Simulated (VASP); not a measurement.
# YIn5Rh (P4/mmm) in VASP: single point with r2SCAN+rVV10

Aim: the single point of YIn5Rh with r2SCAN+rVV10.

All numbers are computed with VASP 6.6.1; they aren't measurements. Logs are shortened: lines on timing, memory, paths and dates and some standing lists are left out, and cuts for length are marked.

## (1) The cell of the first run

The structure is tetragonal, space group P4/mmm (No. 123). The conventional cell has a = 4.609 Å, b = 4.609 Å, c = 7.398 Å, α = 90.00°, β = 90.00°, γ = 90.00°. Within 4.2 Å of Y (site symmetry 4/mmm) lie 12 In at 3.20 to 3.26 Å and 2 Rh at 3.70 Å. Within 3.6 Å of In (site symmetry 2mm) lie 2 Rh at 2.73 Å and 7 In at 2.95 to 3.26 Å and 2 Y at 3.20 Å. In (site symmetry 4/mmm) has 8 In at 3.20 Å and 4 Y at 3.26 Å within 4.2 Å. Rh (site symmetry 4/mmm) has 8 In at 2.73 Å and 2 Y at 3.70 Å within 3.7 Å.

## (2) Single point, r2SCAN+rVV10

Input file POSCAR:

```
YIn5Rh
1.0
    4.6087361012      0.0000000000      0.0000000000
    0.0000000000      4.6087361012      0.0000000000
    0.0000000000      0.0000000000      7.3980448083
Y In Rh
1 5 1
Direct
    0.0000000000      0.0000000000      0.0000000000
    0.0000000000      0.5000000000      0.3009574217
    0.0000000000      0.5000000000      0.6990425783
    0.5000000000      0.0000000000      0.3009574217
    0.5000000000      0.0000000000      0.6990425783
    0.5000000000      0.5000000000      0.0000000000
    0.0000000000      0.0000000000      0.5000000000
```

Input file INCAR.step1:

```
SYSTEM = YIn5Rh
PREC = Accurate ; ENCUT = 520
ISMEAR = 0 ; SIGMA = 0.1
LREAL = .False. ; LASPH = .True.
NELM = 80 ; NBANDS = 54
GGA = PE ; ALGO = Normal
EDIFF = 1E-4 ; LWAVE = .True.
LCHARG = .False.
```

Input file INCAR.step2:

```
SYSTEM = YIn5Rh
PREC = Accurate ; ENCUT = 520
EDIFF = 1E-6 ; ISMEAR = 0
SIGMA = 0.1 ; LREAL = .False.
LASPH = .True. ; NELM = 80
ALGO = Normal ; ISIF = 2
LWAVE = .False. ; LCHARG = .True.
METAGGA = R2SCAN ; LMIXTAU = .True.
LUSE_VDW = .True. ; IVDW_NL = 2
BPARAM = 11.95 ; CPARAM = 0.0093
LELF = .True. ; LVHAR = .True.
NBANDS = 54 ; ISTART = 1
```

Input file KPOINTS:

```
Automatic mesh
0
Gamma
  6 6 4
  0 0 0
```

Potentials or basis: VASP PAW PBE potentials, release 64 (Y_sv, In_d, Rh_pv).

Started as:

```console
$ cat potpaw_PBE.64/Y_sv/POTCAR potpaw_PBE.64/In_d/POTCAR potpaw_PBE.64/Rh_pv/POTCAR > POTCAR
$ cp INCAR.step1 INCAR
$ mpirun -np 1 vasp_std > vasp.out
$ cp INCAR.step2 INCAR
$ mpirun -np 1 vasp_std > vasp.out
```

OUTCAR:

```text
SYSTEM = YIn5Rh
   PREC = Accurate
   ENCUT = 520
   EDIFF = 1E-6
   ISMEAR = 0
   LREAL = .False.
   LASPH = .True.
   NELM = 80
   ISIF = 2
   METAGGA = R2SCAN
   IVDW_NL = 2
   BPARAM = 11.95
   ISTART = 1

 ion  position               nearest neighbor table
   1  0.000  0.000  0.000-   2 3.20   3 3.20   4 3.20   5 3.20   2 3.20   3 3.20   4 3.20   5 3.20
                             6 3.26   6 3.26   6 3.26   6 3.26   7 3.70   7 3.70
   2  0.000  0.500  0.301-   7 2.73   7 2.73   3 2.95   1 3.20   1 3.20   6 3.20   6 3.20   4 3.26
                             4 3.26   4 3.26   4 3.26
   3  0.000  0.500  0.699-   7 2.73   7 2.73   2 2.95   1 3.20   1 3.20   6 3.20   6 3.20   5 3.26
                             5 3.26   5 3.26   5 3.26
   4  0.500  0.000  0.301-   7 2.73   7 2.73   5 2.95   1 3.20   6 3.20   1 3.20   6 3.20   2 3.26
                             2 3.26   2 3.26   2 3.26
   5  0.500  0.000  0.699-   7 2.73   7 2.73   4 2.95   1 3.20   6 3.20   1 3.20   6 3.20   3 3.26
                             3 3.26   3 3.26   3 3.26
   6  0.500  0.500  0.000-   2 3.20   3 3.20   4 3.20   5 3.20   4 3.20   5 3.20   2 3.20   3 3.20
                             1 3.26   1 3.26   1 3.26   1 3.26
   7  0.000  0.000  0.500-   2 2.73   3 2.73   4 2.73   5 2.73   2 2.73   3 2.73   4 2.73   5 2.73
                             1 3.70   1 3.70

  LATTYP: Found a simple tetragonal cell.
 ALAT       =     4.6087361012
 C/A-ratio  =     1.6052220491

  Lattice vectors:

 A1 = (   4.6087361012,   0.0000000000,   0.0000000000)
 A2 = (   0.0000000000,   4.6087361012,   0.0000000000)
 A3 = (   0.0000000000,   0.0000000000,   7.3980448083)

Analysis of symmetry for initial positions (statically):
=====================================================================
 Subroutine PRICEL returns:
 Original cell was already a primitive cell.

 Routine SETGRP: Setting up the symmetry group for a
 simple tetragonal supercell.

 Subroutine GETGRP returns: Found 16 space group operations
 (whereof 16 operations were pure point group operations)
 out of a pool of 16 trial point group operations.

The static configuration has the point symmetry D_4h.

Analysis of symmetry for dynamics (positions and initial velocities):
=====================================================================
 Subroutine PRICEL returns:
 Original cell was already a primitive cell.

 Routine SETGRP: Setting up the symmetry group for a
 simple tetragonal supercell.

 Subroutine GETGRP returns: Found 16 space group operations
 (whereof 16 operations were pure point group operations)
 out of a pool of 16 trial point group operations.

The dynamic configuration has the point symmetry D_4h.

 Subroutine INISYM returns: Found 16 space group operations
 (whereof 16 operations are pure point group operations),
 and found     1 'primitive' translations

----------------------------------------------------------------------------------------

                                     Primitive cell

  volume of cell :     157.1378

  direct lattice vectors                    reciprocal lattice vectors
     4.608736101  0.000000000  0.000000000     0.216979228  0.000000000  0.000000000
     0.000000000  4.608736101  0.000000000     0.000000000  0.216979228  0.000000000
     0.000000000  0.000000000  7.398044808     0.000000000  0.000000000  0.135170849

  length of vectors
     4.608736101  4.608736101  7.398044808     0.216979228  0.216979228  0.135170849

  position of ions in fractional coordinates (direct lattice)
     0.000000000  0.000000000  0.000000000
     0.000000000  0.500000000  0.300957422
     0.000000000  0.500000000  0.699042578
     0.500000000  0.000000000  0.300957422
     0.500000000  0.000000000  0.699042578
     0.500000000  0.500000000  0.000000000
     0.000000000  0.000000000  0.500000000

  ion indices of the primitive-cell ions
   primitive index   ion index
                 1           1
                 2           2
                 3           3
                 4           4
                 5           5
                 6           6
                 7           7

----------------------------------------------------------------------------------------

 KPOINTS: Automatic mesh

Automatic generation of k-mesh.
 Grid dimensions read from file:
 generate k-points for:    6    6    4

 Generating k-lattice:

  Cartesian coordinates                     Fractional coordinates (reciprocal lattice)
     0.036163205  0.000000000  0.000000000     0.166666667  0.000000000  0.000000000
     0.000000000  0.036163205  0.000000000     0.000000000  0.166666667  0.000000000
     0.000000000  0.000000000  0.033792712     0.000000000  0.000000000  0.250000000

  Length of vectors
     0.036163205  0.036163205  0.033792712

  Shift w.r.t. Gamma in fractional coordinates (k-lattice)
     0.000000000  0.000000000  0.000000000

 Subroutine IBZKPT returns following result:
 ===========================================

 Found     30 irreducible k-points:

 Following reciprocal coordinates:
            Coordinates               Weight
  0.000000  0.000000  0.000000      1.000000
  0.166667  0.000000  0.000000      4.000000
  0.333333  0.000000  0.000000      4.000000
  0.500000  0.000000  0.000000      2.000000
  0.166667  0.166667  0.000000      4.000000
  0.333333  0.166667  0.000000      8.000000
[... 16 lines left out ...]
  0.333333  0.000000  0.500000      4.000000
  0.500000  0.000000  0.500000      2.000000
 [... further k-points ...]
   k-points           NKPTS =     30   k-points in BZ     NKDIM =     30   number of bands    NBANDS=     54
   number of dos      NEDOS =    301   number of ions     NIONS =      7
   total plane-waves  NPLWV =  72576
   dimension x,y,z NGX =    36 NGY =   36 NGZ =   56
   dimension x,y,z NGXF=    72 NGYF=   72 NGZF=  112
   ions per type =               1   5   1
   NGX,Y,Z   is equivalent  to a cutoff of  12.99, 12.99, 12.58 a.u.
   NGXF,Y,Z  is equivalent  to a cutoff of  25.97, 25.97, 25.17 a.u.
 SYSTEM =  YIn5Rh
   PREC   = accura    normal or accurate (medium, high low for compatibility)
   ISTART =      1    job   : 0-new  1-cont  2-samecut
   ICHARG =      0    charge: 1-file 2-atom 10-const
   ISPIN  =      1    spin polarized calculation?
   LNONCOLLINEAR =      F non collinear calculations
   LSORBIT =      F    spin-orbit coupling
   LASPH  =      T    aspherical Exc in radial PAW
   ENCUT  =  520.0 eV  38.22 Ry    6.18 a.u.   8.57  8.57 13.76*2*pi/ulx,y,z
   NELM   =     80;   NELMIN=  2; NELMDL=  0     # of ELM steps
   EDIFF  = 0.1E-05   stopping-criterion for ELM
   LREAL  =      F    real-space projection
   EDIFFG = 0.1E-04   stopping-criterion for IOM
   NSW    =      0    number of steps for IOM
   IBRION =     -1    ionic relax: 0-MD 1-quasi-New 2-CG
   NFREE  =      0    steps in history (QN), initial steepest desc. (CG)
   ISIF   =      2    stress and relaxation
   ISYM   =      2    0-nonsym 1-usesym 2-fastsym
   POTIM  = 0.5000    time-step for ionic-motion
   TEBEG  =    0.0;   TEEND  =   0.0 temperature during run
   PSTRESS=    0.0 pullay stress
   NELECT =      91.0000    total number of electrons
   NUPDOWN=      -1.0000    fix difference up-down
   EMIN   =  10.00;   EMAX   =-10.00  energy-range for DOS
   EFERMI =   0.00;   METHOD = LEGACY
   ISMEAR =     0;   SIGMA  =   0.10  broadening in eV -4-tet -1-fermi 0-gaus
   EFERMI_NEDOS =   21; number of points for ismear=-14 and -15
   IALGO  =     38    algorithm
   IMIX   =      4    mixing-type and parameters
     AMIX     =   0.40;   BMIX     =  1.00
     AMIX_MAG =   1.60;   BMIX_MAG =  1.00
  volume/ion in A,a.u.               =      22.45       151.49
  Fermi-wavevector in a.u.,A,eV,Ry     =   1.364568  2.578659 25.334660  1.862045
  Thomas-Fermi vector in A             =   2.490872
   LORBIT       =      0    0 simple, 1 ext, 2 COOP (PROOUT), +10 PAW based schemes
   METAGGA = R2SCAN    functional components
   LHFCALC =     F    Hartree Fock is set to
   AEXX    =    0.0000 exact exchange contribution
   IVDW_NL    =     2    kernel type
   BPARAM     =11.9500
   IVDW    =     0    specifies the selected vdW correction
   LEPSILON=     F    determine dielectric tensor
   LRPA    =     F    only Hartree local field effects (RPA)
 non-spin polarized calculation
 Gauss-broadening in eV      SIGMA  =   0.10
  energy-cutoff  :      520.00
  volume of cell :      157.14
 maximum number of plane-waves:      4260
 NGX is ok and might be reduce to    36
   NGX = 17   NGY = 17   NGZ = 27

 number of electron      90.9999961 magnetization

 Free energy of the ion-electron system (eV)
  ---------------------------------------------------
  ext. energy  EPLUGINS =         0.00000000
  ---------------------------------------------------
  free energy    TOTEN  =      -158.79781626 eV

  energy without entropy =     -158.78947367  energy(sigma->0) =     -158.79364496

 E-fermi :   8.3051     XC(G=0): -11.8525

 val. band max:        8.2605911313   @ k =   0.5000   0.1667   0.5000
 cond. band min:       8.3672259797   @ k =   0.5000   0.1667   0.2500
 fundamental gap:      0.1066348484
 Fermi energy:         8.3050659727

 k-point     1 :       0.0000    0.0000    0.0000
  band No.  band energies     occupation
      1     -39.3063      2.00000
      2     -39.3063      2.00000
      3     -39.2697      2.00000
      4     -36.0881      2.00000
      5     -15.4958      2.00000
      6     -15.4900      2.00000
[... 46 lines left out ...]
     53      11.6777      0.00000
     54      12.4994      0.00000

 k-point     2 :       0.1667    0.0000    0.0000
  band No.  band energies     occupation
      1     -39.3065      2.00000
      2     -39.3063      2.00000
      3     -39.2696      2.00000
      4     -36.0878      2.00000
      5     -15.4995      2.00000
      6     -15.4951      2.00000
[... 46 lines left out ...]
     53      11.8941      0.00000
     54      12.1722      0.00000
[... 1195 lines left out ...]
     53      11.4228      0.00000
     54      12.1345      0.00000

 k-point    24 :       0.5000    0.0000    0.5000
  band No.  band energies     occupation
      1     -39.3070      2.00000
      2     -39.3063      2.00000
      3     -39.2694      2.00000
      4     -36.0871      2.00000
      5     -15.5279      2.00000
      6     -15.4936      2.00000
[... 46 lines left out ...]
     53      11.9220      0.00000
     54      11.9231      0.00000

 [... further k-points ...]

------------------------ aborting loop because EDIFF is reached ----------------------------------------

  FORCE on cell =-STRESS in cart. coord.  units (eV):
  Direction    XX          YY          ZZ          XY          YZ          ZX
  --------------------------------------------------------------------------------------
  -------------------------------------------------------------------------------------
  Total        0.3811146      0.3811146      0.3818435      0.0000000      0.0000000     -0.0000000
  in kB        3.8858456      3.8858456      3.8932770      0.0000000      0.0000000     -0.0000000
  external PRESSURE =       3.8883227 kB  Pullay stress =       0.0000000 kB

 VOLUME and BASIS-vectors are now :
 -----------------------------------------------------------------------------
  energy-cutoff  :      520.00
  volume of cell :      157.14
      direct lattice vectors                 reciprocal lattice vectors
     4.608736101  0.000000000  0.000000000     0.216979228  0.000000000  0.000000000
     0.000000000  4.608736101  0.000000000     0.000000000  0.216979228  0.000000000
     0.000000000  0.000000000  7.398044808     0.000000000  0.000000000  0.135170849

 POSITION                                       TOTAL-FORCE (eV/Angst)
 -----------------------------------------------------------------------------------
      0.00000      0.00000      0.00000        -0.000000      0.000000      0.000000
      0.00000      2.30437      2.22650        -0.000000     -0.000000     -0.024312
      0.00000      2.30437      5.17155        -0.000000     -0.000000      0.024312
      2.30437      0.00000      2.22650        -0.000000      0.000000     -0.024312
      2.30437      0.00000      5.17155         0.000000      0.000000      0.024312
      2.30437      2.30437      0.00000        -0.000000      0.000000      0.000000
      0.00000      0.00000      3.69902        -0.000000      0.000000      0.000000
 -----------------------------------------------------------------------------------
    total drift:                                0.000000      0.000000      0.000000

  FREE ENERGIE OF THE ION-ELECTRON SYSTEM (eV)
  ---------------------------------------------------
  free  energy   TOTEN  =      -158.7978162599 eV

  energy  without entropy=     -158.7894736685  energy(sigma->0) =     -158.79364496
```

Wall time 15 min (1 thread of Intel Xeon Platinum 8259CL at 2.50GHz (Skylake/Cascade Lake), shared host); peak memory 0.7 GiB.

What came out:

```
Free energy            : -158.7978 eV
Pressure               : 0.4 GPa
Largest force          : 0.024 eV/Å
Band gap on the k mesh : zero (an odd number of electrons rules out a gap without spin polarisation)
```

Forces in eV/Å, atoms in the order of the input:
```
Y    0.000  0.000  0.000
In   0.000  0.000 -0.024
In   0.000  0.000  0.024
In   0.000  0.000 -0.024
In   0.000  0.000  0.024
In   0.000  0.000  0.000
Rh   0.000  0.000  0.000
```

Levels at points of the mesh, in eV from the Fermi level:
```csv
k point,band 43,band 44,band 45,band 46,band 47,band 48
"(0.00, 0.00, 0.00)",-1.98,-0.54,0.59,0.59,1.42,1.59
"(0.50, 0.00, 0.00)",-1.96,-1.14,0.47,0.93,1.20,1.93
"(0.50, 0.50, 0.00)",-2.45,-2.28,-2.09,-1.41,-1.41,0.31
"(0.00, 0.00, 0.50)",-1.94,-1.36,-0.16,-0.16,0.29,2.08
"(0.50, 0.00, 0.50)",-1.50,-1.30,-0.50,0.29,0.43,1.31
"(0.50, 0.50, 0.50)",-2.25,-2.08,-1.44,-0.93,-0.93,0.87
```

Caveat: the PAW data sets were made with another functional, which shifts forces and pressure a little; spin-orbit coupling is left out, which moves the levels of the heavy elements.

The gap in the log of VASP goes by the Fermi energy; the results here count the filled bands.